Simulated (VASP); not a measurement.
## A single sheet of PtSe2: relaxation and electronic structure

Aim: model a single sheet of PtSe2 by a slab and find how far its highest filled level lies below the vacuum.

Method: PBE with D3(BJ); plane waves and PAW (Se, Pt), in VASP 6.6.1.

**1. Starting point**

The cell holds 3 atoms: 2 Se and 1 Pt. Its edges and angles: a = 3.724 Å, b = 3.724 Å, c = 17.531 Å, α = 90.0°, β = 90.0°, γ = 120.0°. It derives from PtSe2 (Sudovikovite). 1 sheet cut from a layered arrangement of the crystal. Vacuum lies along c.

Structure file:

```cif
data_structure
_symmetry_space_group_name_H-M 'P 1'
_symmetry_Int_Tables_number 1
_cell_length_a 3.7240
_cell_length_b 3.7240
_cell_length_c 17.5310
_cell_angle_alpha 90.000
_cell_angle_beta 90.000
_cell_angle_gamma 120.000
_cell_volume 210.55
loop_
_atom_site_label
_atom_site_type_symbol
_atom_site_fract_x
_atom_site_fract_y
_atom_site_fract_z
_atom_site_occupancy
Se1 Se 0.33333 0.66667 0.57219 1
Se2 Se 0.66667 0.33333 0.42781 1
Pt3 Pt 0.00000 0.00000 0.50000 1
```

**2. Surface relaxation**

All atoms relax at the fixed cell.

Input file INCAR:

```
SYSTEM = PtSe2
PREC = Normal
ENCUT = 300
EDIFF = 1E-05
NELM = 120
ISMEAR = 0
SIGMA = 0.05
LREAL = .FALSE.
ALGO = Fast
GGA = PE
IVDW = 12
NBANDS = 17
LASPH = .TRUE.
LORBIT = 11
LWAVE = .FALSE.
LCHARG = .FALSE.
KPAR = 2
IBRION = 2
NSW = 40
ISIF = 2
EDIFFG = -0.03
POTIM = 0.4
MAXMIX = 40
IDIPOL = 3
LDIPOL = .TRUE.
DIPOL = 0.5 0.5 0.5
```

Input file POSCAR:

```
PtSe2
1.0
    3.7240000000      0.0000000000      0.0000000000
   -1.8620000000      3.2250786040      0.0000000000
    0.0000000000      0.0000000000     17.5310000000
Se Pt
2 1
Direct
    0.3333333330      0.6666666670      0.5721864130
    0.6666666670      0.3333333330      0.4278135870
    0.0000000000      0.0000000000      0.5000000000
```

Input file KPOINTS:

```
Automatic mesh
0
Gamma
9 9 1
0 0 0
```

Potentials, in the order of the species: Se and Pt (PBE family, release 64).

On the command line:

```
$ mpirun -np 2 vasp_std
```

Output:

```text
[banner, memory and clock lines left out]
running    2 mpi-ranks, on    1 nodes
 distrk:  each k-point on    1 cores,    2 groups
 distr:  one band on    1 cores,    1 groups

 POSCAR found type information on POSCAR SePt
 POSCAR found :  2 types and       3 ions
 LDA part: xc-table for (Slater+PW92), standard interpolation
 POSCAR, INCAR and KPOINTS ok, starting setup
 FFT: planning ... GRIDC
 FFT: planning ... GRID_SOFT
 FFT: planning ... GRID
 WAVECAR not read
 entering main loop
       N       E                     dE             d eps       ncg     rms          rms(c)
DAV:   1     0.129180892731E+03    0.12918E+03   -0.61673E+03   416   0.641E+02
DAV:   2    -0.379510832606E+01   -0.13298E+03   -0.12756E+03   570   0.153E+02
DAV:   3    -0.149326300622E+02   -0.11138E+02   -0.11065E+02   475   0.543E+01
DAV:   4    -0.151133699164E+02   -0.18074E+00   -0.18044E+00   517   0.772E+00
DAV:   5    -0.151164358941E+02   -0.30660E-02   -0.30656E-02   515   0.974E-01    0.129E+01
RMM:   6    -0.144451717989E+02    0.67126E+00   -0.41677E+00   408   0.115E+01    0.703E+00
RMM:   7    -0.142969527301E+02    0.14822E+00   -0.59568E-01   408   0.483E+00    0.329E+00
RMM:   8    -0.142631414251E+02    0.33811E-01   -0.52367E-02   410   0.164E+00    0.461E-01
RMM:   9    -0.142624924123E+02    0.64901E-03   -0.20235E-02   412   0.852E-01    0.165E-01
RMM:  10    -0.142626637367E+02   -0.17132E-03   -0.18798E-03   420   0.262E-01    0.151E-01
RMM:  11    -0.142628181684E+02   -0.15443E-03   -0.53429E-04   422   0.126E-01    0.168E-01
RMM:  12    -0.142642706472E+02   -0.14525E-02   -0.69589E-03   437   0.395E-01    0.598E-01
RMM:  13    -0.142628365464E+02    0.14341E-02   -0.17668E-03   408   0.209E-01    0.295E-01
RMM:  14    -0.142627782270E+02    0.58319E-04   -0.25036E-04   408   0.714E-02    0.209E-01
RMM:  15    -0.142627568279E+02    0.21399E-04   -0.55171E-05   341   0.363E-02    0.188E-01
RMM:  16    -0.142627520233E+02    0.48046E-05   -0.47053E-05   343   0.307E-02
   1 F= -.15160607E+02 E0= -.15160607E+02  d E =-.151606E+02
 curvature:   0.00 expect dE= 0.000E+00 dE for cont linesearch  0.000E+00
 trial: gam= 0.00000 g(F)=  0.276E-01 g(S)=  0.000E+00 ort = 0.000E+00 (trialstep = 0.100E+01)
 search vector abs. value=  0.276E-01
 bond charge predicted
       N       E                     dE             d eps       ncg     rms          rms(c)
DAV:   1    -0.142841512431E+02   -0.21394E-01   -0.88083E-01   420   0.487E+00    0.477E-01
RMM:   2    -0.142860027122E+02   -0.18515E-02   -0.33873E-02   410   0.958E-01    0.607E-01
RMM:   3    -0.142868643621E+02   -0.86165E-03   -0.32289E-03   411   0.343E-01    0.154E-01
RMM:   4    -0.142870524864E+02   -0.18812E-03   -0.66900E-04   410   0.149E-01    0.630E-02
RMM:   5    -0.142870005180E+02    0.51968E-04   -0.24287E-04   407   0.852E-02    0.260E-02
RMM:   6    -0.142869995718E+02    0.94617E-06   -0.10313E-04   393   0.497E-02    0.105E-02
RMM:   7    -0.142870031774E+02   -0.36056E-05   -0.23730E-05   303   0.250E-02
   2 F= -.15181565E+02 E0= -.15181565E+02  d E =-.209582E-01
 trial-energy change:   -0.020958  1 .order   -0.020916   -0.027619   -0.014212
 step:   2.0601(harm=  2.0601)  dis= 0.04756  next Energy=   -15.189056 (dE=-0.284E-01)
 bond charge predicted
       N       E                     dE             d eps       ncg     rms          rms(c)
DAV:   1    -0.142955195137E+02   -0.85199E-02   -0.99389E-01   416   0.517E+00    0.482E-01
RMM:   2    -0.142980444535E+02   -0.25249E-02   -0.33039E-02   408   0.975E-01    0.772E-02
RMM:   3    -0.142984778483E+02   -0.43339E-03   -0.40890E-03   415   0.365E-01    0.431E-02
RMM:   4    -0.142985768892E+02   -0.99041E-04   -0.82184E-04   409   0.168E-01    0.475E-02
RMM:   5    -0.142986065098E+02   -0.29621E-04   -0.17097E-04   393   0.797E-02    0.304E-02
RMM:   6    -0.142986163308E+02   -0.98210E-05   -0.42243E-05   328   0.387E-02
   3 F= -.15189617E+02 E0= -.15189617E+02  d E =-.290105E-01
 curvature:  -1.03 expect dE=-0.270E-04 dE for cont linesearch -0.270E-04
 trial: gam=-0.02987 g(F)=  0.262E-04 g(S)=  0.000E+00 ort = 0.851E-03 (trialstep = 0.121E+01)
 search vector abs. value=  0.250E-07
 reached required accuracy - stopping structural energy minimisation
```

Run time: 8.2 s. Hardware: 2 MPI ranks of Intel Xeon 6975P-C (Granite Rapids), shared host; peak memory 0.32 GiB.

The logs omit lines about the potential files and the build; timing stands in the text.

Parts of OUTCAR (step 2):

```text
ion  position               nearest neighbor table
   1  0.333  0.667  0.572-   3 2.49   3 2.49   3 2.49
   2  0.667  0.333  0.428-   3 2.49   3 2.49   3 2.49
   3  0.000  0.000  0.500-   1 2.49   2 2.49   2 2.49   1 2.49   2 2.49   1 2.49

  LATTYP: Found a hexagonal cell.
 ALAT       =     3.7240000000
 C/A-ratio  =     4.7075725027

 Subroutine GETGRP returns: Found 12 space group operations
 (whereof 12 operations were pure point group operations)

The static configuration has the point symmetry D_3d.

 Found     12 irreducible k-points:

   k-points           NKPTS =     12   k-points in BZ     NKDIM =     12   number of bands    NBANDS=     17

   dimension x,y,z NGX =    16 NGY =   16 NGZ =   80
   dimension x,y,z NGXF=    32 NGYF=   32 NGZF=  160

   ENCUT  =  300.0 eV  22.05 Ry    4.70 a.u.   5.26  5.26 24.76*2*pi/ulx,y,z

   NELECT =      22.0000    total number of electrons

 k-points in reciprocal lattice and weights: Automatic mesh
   0.00000000  0.00000000  0.00000000       0.012
   0.11111111  0.00000000  0.00000000       0.074
   0.22222222  0.00000000  0.00000000       0.074
   0.33333333  0.00000000  0.00000000       0.074
   0.44444444  0.00000000  0.00000000       0.074
   0.11111111  0.11111111  0.00000000       0.074
   0.22222222  0.11111111  0.00000000       0.148
   0.33333333  0.11111111  0.00000000       0.148
   0.44444444  0.11111111  0.00000000       0.074
   0.22222222  0.22222222  0.00000000       0.074
   0.33333333  0.22222222  0.00000000       0.148
   0.33333333  0.33333333  0.00000000       0.025

 Edisp (eV)   -0.89456

 dipolmoment           0.000000      0.000000     -0.000000 electrons x Angstroem

 average (electrostatic) potential at core
       1 -60.5510       2 -60.5510       3 -76.5887

 E-fermi :  -2.2405

 k-point     1 :       0.0000    0.0000    0.0000
  band No.  band energies     occupation
    ...
      7      -5.3204      2.00000
      8      -3.7241      2.00000
      9      -3.0963      2.00000
     10      -2.4859      2.00000
     11      -2.4859      2.00000
     12       0.4906      0.00000
     13       0.4906      0.00000
     14       2.0413      0.00000
     15       2.8156      0.00000
     16       3.1720      0.00000
    ...

 k-point     2 :       0.1111    0.0000    0.0000
  band No.  band energies     occupation
    ...
      7      -5.4116      2.00000
      8      -4.1292      2.00000
      9      -2.8779      2.00000
     10      -2.5673      2.00000
     11      -2.4913      2.00000
     12      -0.2878      0.00000
     13       0.3076      0.00000
     14       2.4676      0.00000
     15       3.0534      0.00000
     16       3.6600      0.00000
    ...

 k-point     3 :       0.2222    0.0000    0.0000
  band No.  band energies     occupation
    ...
      7      -5.5382      2.00000
      8      -4.6318      2.00000
      9      -2.8903      2.00000
     10      -2.7183      2.00000
     11      -2.6638      2.00000
     12      -1.1082      0.00000
     13       0.0951      0.00000
     14       3.1719      0.00000
     15       3.3350      0.00000
     16       3.6604      0.00000
    ...

 Edisp (eV)   -0.89100

  Total      -0.36219    -0.36219    -0.04865     0.00000     0.00000     0.00000
  in kB      -2.75611    -2.75611    -0.37022     0.00000     0.00000     0.00000
  external pressure =       -1.96 kB  Pullay stress =        0.00 kB

  energy-cutoff  :      300.00
  volume of cell :      210.55
      direct lattice vectors                 reciprocal lattice vectors
     3.724000000  0.000000000  0.000000000     0.268528464  0.155034981  0.000000000
    -1.862000000  3.225078604  0.000000000     0.000000000  0.310069962  0.000000000
     0.000000000  0.000000000 17.531000000     0.000000000  0.000000000  0.057041812

 POSITION                                       TOTAL-FORCE (eV/Angst)
 -----------------------------------------------------------------------------------
     -0.00000      2.15005     10.07856        -0.000000      0.000000      0.018437
      1.86200      1.07503      7.45244         0.000000      0.000000     -0.018437
      0.00000      0.00000      8.76550         0.000000      0.000000     -0.000000
 -----------------------------------------------------------------------------------
    total drift:                               -0.000000      0.000000     -0.000000

  FREE ENERGIE OF THE ION-ELECTRON SYSTEM (eV)
  ---------------------------------------------------
  free  energy   TOTEN  =       -15.1896172557 eV

  energy  without entropy=      -15.1896172557  energy(sigma->0) =      -15.18961726

 reached required accuracy - stopping structural energy minimisation

 vacuum level on the upper side and lower side of the slab         3.177         3.177

 total charge
# of ion       s       p       d       tot
------------------------------------------
    1        1.477   2.246   0.056   3.779
    2        1.477   2.246   0.056   3.779
    3        0.676   0.696   7.984   9.356
--------------------------------------------------
tot          3.630   5.188   8.097  16.915

[... 3 further parts left out ...]
```

CONTCAR:

```
PtSe2
   1.00000000000000
     3.7240000000000002    0.0000000000000000    0.0000000000000000
    -1.8620000000000001    3.2250786040000001    0.0000000000000000
     0.0000000000000000    0.0000000000000000   17.5309999999999988
  Se              Pt
     2     1
Direct
     0.3333333329999988    0.6666666670000012    0.5748992819813077
     0.6666666670000012    0.3333333329999988    0.4251007180186923
     0.0000000000000000    0.0000000000000000    0.5000000000000000
```

The gap is read on the k-mesh alone, so it is an upper bound where the band edges lie off the mesh. The run keeps the 12 symmetry operations of its start, so it cannot find a distortion of lower symmetry.

Relaxation path:

```csv
step,energy less that of the first step (eV),largest force (eV/Å)
1,0.0000,0.5982
2,-0.0210,0.3078
3,-0.0290,0.0184
```

The atoms that moved most (Å):

```csv
atom,dx,dy,dz,length
Se1,0.000,0.000,0.048,0.048
Se2,0.000,0.000,-0.048,0.048
```

Final coordinates:

```xyz
3
Lattice="3.7240 0.0000 0.0000 -1.8620 3.2251 0.0000 0.0000 0.0000 17.5310" Properties=species:S:1:pos:R:3
Se    0.0000    2.1501   10.0786
Se    1.8620    1.0750    7.4524
Pt    0.0000    0.0000    8.7655
```

Numbers from this step:

- electronic cycles: 29
- electrons: 22
- free energy (TOTEN): -15.19 eV
- Fermi energy: -2.240 eV
- metallic: no
- dipole moment: 0, 0, 0 e·Å
- gap on the k-mesh: 1.378 eV
- least direct gap on the k-mesh: 1.556 eV

The run ended after 3 ionic steps, 0.029 eV below its first step, once the forces on the free atoms met EDIFFG = -0.03.

(Continued in part 2 of 2.)

[Lines on the potential files, build, host, timing and source positions are cut from VASP's logs without a mark.]

[Logs are printed without paths, hosts, clocks, repeated set-up lines and the standing remarks that a program may print on its own settings, such as how far it seeks lower states.]

[Hosts, paths, dates, database ids (printed as entryN), source tags and the programs' standing remarks are cut or masked in the printed files.]

[Runs that stopped without an error message from VASP are left out.]

[In band tables of VASP the shares of atoms and orbitals are scaled to a sum of 1 inside the atoms' spheres.]
